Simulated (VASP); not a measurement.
# Ca3Pb (P1) in VASP: a series of runs, part 2 of 2

VASP 6.6.1. Earlier steps stand in the parts before.

## (3) Single point, PBEsol

This run uses another cell than the first one, of 32.19 Å³/atom.

Input file INCAR:

```
SYSTEM = Ca3Pb
ALGO = Normal
EDIFF = 1E-6
ENCUT = 500
GGA = PS
GGA_COMPAT = .False.
ISIF = 2
ISMEAR = 0
LASPH = .True.
LCHARG = .False.
LREAL = .False.
LWAVE = .False.
NBANDS = 30
NELM = 120
PREC = Accurate
SIGMA = 0.1
```

Input file KPOINTS:

```
k-points
0
Gamma
  3 3 3
  0 0 0
```

Input file POSCAR:

```
Ca3Pb
1.0
    5.0498600000      0.0000000000      0.0000000000
    0.0000000000      5.0498600000      0.0000000000
    0.0000000000      0.0000000000      5.0498600000
Ca Pb
3 1
Direct
    0.9939300000      0.5231200000      0.4930500000
    0.4913900000      0.4952621012      0.0012000000
    0.4949800000      0.0057400000      0.5168500000
    0.0128500000      0.9828600000      0.9986200000
```

Potentials or basis: VASP PAW PBE potentials, release 64 (Ca_sv, Pb_d).

The run is started by

```console
$ cat potpaw_PBE.64/Ca_sv/POTCAR potpaw_PBE.64/Pb_d/POTCAR > POTCAR
$ mpirun -np 1 vasp_std > vasp.out
```

OUTCAR:

```text
SYSTEM = Ca3Pb
   EDIFF = 1E-6
   ENCUT = 500
   GGA = PS
   ISIF = 2
   ISMEAR = 0
   LASPH = .True.
   LREAL = .False.
   NELM = 120
   PREC = Accurate

 ion  position               nearest neighbor table
   1  0.994  0.523  0.493-   4 3.41   4 3.45
   2  0.491  0.495  0.001-   4 3.45   4 3.54   4 3.61
   3  0.495  0.006  0.517-   4 3.44   4 3.57   4 3.58
   4  0.013  0.983  0.999-   1 3.41   3 3.44   2 3.45   1 3.45   2 3.54   3 3.57   3 3.58   2 3.61

  LATTYP: Found a simple cubic cell.
 ALAT       =     5.0498600000

  Lattice vectors:

 A1 = (   5.0498600000,   0.0000000000,   0.0000000000)
 A2 = (   0.0000000000,   5.0498600000,   0.0000000000)
 A3 = (   0.0000000000,   0.0000000000,   5.0498600000)

Analysis of symmetry for initial positions (statically):
=====================================================================
 Subroutine PRICEL returns:
 Original cell was already a primitive cell.

 Routine SETGRP: Setting up the symmetry group for a
[... 158 lines left out ...]
  free energy    TOTEN  =       -11.80891895 eV

  energy without entropy =      -11.80888472  energy(sigma->0) =      -11.80890184

 E-fermi :   3.7872     XC(G=0):  -9.0054

 val. band max:        3.5370417239   @ k =   0.0000   0.0000   0.0000
 cond. band min:       4.0130140792   @ k =   0.0000   0.0000   0.0000
 fundamental gap:      0.4759723553
 Fermi energy:         3.7872306336

 k-point     1 :       0.0000    0.0000    0.0000
  band No.  band energies     occupation
      1     -37.6456      2.00000
      2     -37.6035      2.00000
      3     -37.5889      2.00000
      4     -18.8449      2.00000
      5     -18.8409      2.00000
      6     -18.8386      2.00000
[... 451 lines left out ...]
     29       6.6953      0.00000
     30       6.9182      0.00000

------------------------ aborting loop because EDIFF is reached ----------------------------------------

  FORCE on cell =-STRESS in cart. coord.  units (eV):
  Direction    XX          YY          ZZ          XY          YZ          ZX
  --------------------------------------------------------------------------------------
  -------------------------------------------------------------------------------------
  Total       -0.6237963     -0.5578730     -0.4590335     -0.0463100      0.0213547     -0.0567551
  in kB       -7.7609588     -6.9407741     -5.7110633     -0.5761655      0.2656844     -0.7061178
  external PRESSURE =      -6.8042654 kB  Pullay stress =       0.0000000 kB

 VOLUME and BASIS-vectors are now :
 -----------------------------------------------------------------------------
  energy-cutoff  :      500.00
  volume of cell :      128.78
      direct lattice vectors                 reciprocal lattice vectors
     5.049860000  0.000000000  0.000000000     0.198025292  0.000000000  0.000000000
     0.000000000  5.049860000  0.000000000     0.000000000  0.198025292  0.000000000
     0.000000000  0.000000000  5.049860000     0.000000000  0.000000000  0.198025292

 POSITION                                       TOTAL-FORCE (eV/Angst)
 -----------------------------------------------------------------------------------
      5.01921      2.64168      2.48983         0.055842     -0.158900      0.061764
      2.48145      2.50100      0.00606         0.026817      0.066963      0.064629
      2.49958      0.02899      2.61002        -0.002563     -0.021995     -0.133583
      0.06489      4.96331      5.04289        -0.080095      0.113932      0.007190
 -----------------------------------------------------------------------------------
    total drift:                               -0.000120      0.000011      0.000315

  FREE ENERGIE OF THE ION-ELECTRON SYSTEM (eV)
  ---------------------------------------------------
  free  energy   TOTEN  =       -11.8089189549 eV

  energy  without entropy=      -11.8088847245  energy(sigma->0) =      -11.80890184
```

OSZICAR:

```text
N       E                     dE             d eps       ncg     rms          rms(c)
DAV:   1     0.474778276084E+03    0.47478E+03   -0.20993E+04   840   0.142E+03
DAV:   2     0.198817944463E+02   -0.45490E+03   -0.44566E+03   870   0.435E+02
DAV:   3    -0.930674112579E+01   -0.29189E+02   -0.28702E+02  1376   0.108E+02
DAV:   4    -0.117731387366E+02   -0.24664E+01   -0.24508E+01  1256   0.259E+01
DAV:   5    -0.119552118332E+02   -0.18207E+00   -0.18198E+00  1482   0.615E+00    0.550E+00
DAV:   6    -0.118545204049E+02    0.10069E+00   -0.16674E-01  1216   0.320E+00    0.310E+00
DAV:   7    -0.118077204797E+02    0.46800E-01   -0.12910E-01  1082   0.318E+00    0.312E-01
DAV:   8    -0.118087349760E+02   -0.10145E-02   -0.17205E-02  1400   0.671E-01    0.192E-01
DAV:   9    -0.118088268526E+02   -0.91877E-04   -0.91245E-04  1138   0.192E-01    0.723E-02
DAV:  10    -0.118089167037E+02   -0.89851E-04   -0.17070E-04  1176   0.879E-02    0.167E-02
DAV:  11    -0.118089180613E+02   -0.13576E-05   -0.18408E-05  1314   0.235E-02    0.677E-03
DAV:  12    -0.118089189549E+02   -0.89366E-06   -0.10669E-06   792   0.686E-03
   1 F= -.11808919E+02 E0= -.11808902E+02  d E =-.342304E-04
```

stdout:

```text
POSCAR found type information on POSCAR CaPb
 POSCAR found :  2 types and       4 ions
 scaLAPACK will be used
 -----------------------------------------------------------------------------
|                                                                             |
|                                                                             |
|     You enforced a specific xc type in the INCAR file but a different       |
|     I HOPE YOU KNOW WHAT YOU ARE DOING!                                     |
|                                                                             |
 -----------------------------------------------------------------------------

 LDA part: xc-table for (Slater+PW92), standard interpolation
 POSCAR, INCAR and KPOINTS ok, starting setup
 FFT: planning ... GRIDC
 FFT: planning ... GRID_SOFT
 FFT: planning ... GRID
 WAVECAR not read
 entering main loop
```

Run time: 73 s. Hardware: 1 thread of Intel Xeon 8481C, shared host; peak memory 0.25 GiB.

What came out:

* Free energy: -11.8089 eV
* Pressure: -0.7 GPa
* Largest force: 0.179 eV/Å
* Band gap on the k mesh: 0.48 eV

Forces on the atoms (eV/Å):
```
Ca   0.056 -0.159  0.062
Ca   0.027  0.067  0.065
Ca  -0.003 -0.022 -0.134
Pb  -0.080  0.114  0.007
```

Caveat: the PAW data sets were made with another functional, which shifts forces and pressure a little; spin-orbit coupling is left out, which moves the levels of the heavy elements. A k mesh can miss the band edges.

## (4) Single point, PBEsol

This run uses another cell than the first one, of 32.19 Å³/atom.

Input file INCAR:

```
PREC = Accurate
ENCUT = 500
EDIFF = 1E-6
ISMEAR = 0
SIGMA = 0.1
LREAL = False
LASPH = True
NELM = 120
ALGO = Normal
ISIF = 2
LWAVE = False
LCHARG = False
GGA = PS
NBANDS = 30
GGA_COMPAT = False
```

Input file KPOINTS:

```
Automatic mesh
0
Gamma
  3 3 3
```

Edit POSCAR of step 3 so:

```diff
@@ -9,3 +9,3 @@
     0.9939300000      0.5231200000      0.4930500000
-    0.4913900000      0.4952621012      0.0012000000
+    0.4913900000      0.4913015953      0.0012000000
     0.4949800000      0.0057400000      0.5168500000
```

The run is started by

```console
$ cat potpaw_PBE.64/Ca_sv/POTCAR potpaw_PBE.64/Pb_d/POTCAR > POTCAR
$ mpirun -np 1 vasp_std > vasp.out
```

Wall time 63 s (1 thread of Intel Xeon (Emerald Rapids), shared host); peak memory 0.25 GiB.

It converged, with:

| Property | Result |
| --- | --- |
| Free energy | -11.8072 eV |
| Pressure | -0.7 GPa |
| Largest force | 0.175 eV/Å |
| Band gap on the k mesh | 0.48 eV |

Forces in eV/Å, atoms in the order of the input:
```
Ca   0.056 -0.154  0.061
Ca   0.025  0.105  0.065
Ca  -0.003 -0.060 -0.134
Pb  -0.078  0.110  0.007
```

Stress tensor (GPa, compression positive):
```
-0.80 -0.04 -0.07
-0.04 -0.70  0.04
-0.07  0.04 -0.56
```

Levels at points of the mesh, in eV from the valence-band top:
```csv
k point,band 20,band 21,band 22,band 23,band 24,band 25
"(0.00, 0.00, 0.00)",-0.07,-0.05,0.00,0.48,0.52,1.21
```

Caveat: the PAW data sets were made with another functional, which shifts forces and pressure a little; spin-orbit coupling is left out, which moves the levels of the heavy elements. A k mesh can miss the band edges.

## (5) The runs side by side

| cell | gap on the mesh (eV) | pressure (GPa) | largest force (eV/Å) |
| --- | --- | --- | --- |
| a = 5.058 Å, 4 atoms, atomic positions A | 0.48 | -0.8 | 0.18 |
| a = 5.050 Å, 4 atoms, atomic positions B | 0.48 | -0.7 | 0.18 |
| a = 5.050 Å, 4 atoms, atomic positions C | 0.48 | -0.7 | 0.18 |

Alike in all rows: task single point; level PBEsol; potentials or basis VASP PAW PBE potentials, release 64 (Ca_sv, Pb_d); no spin polarisation; k mesh 3 × 3 × 3; cutoff (eV) 500; smearing gaussian 0.1 eV.

Caveats: the PAW data sets were made with another functional, which shifts forces and pressure a little; spin-orbit coupling is left out, which moves the levels of the heavy elements.

Absolute energies hang on the potentials; compare differences alone.
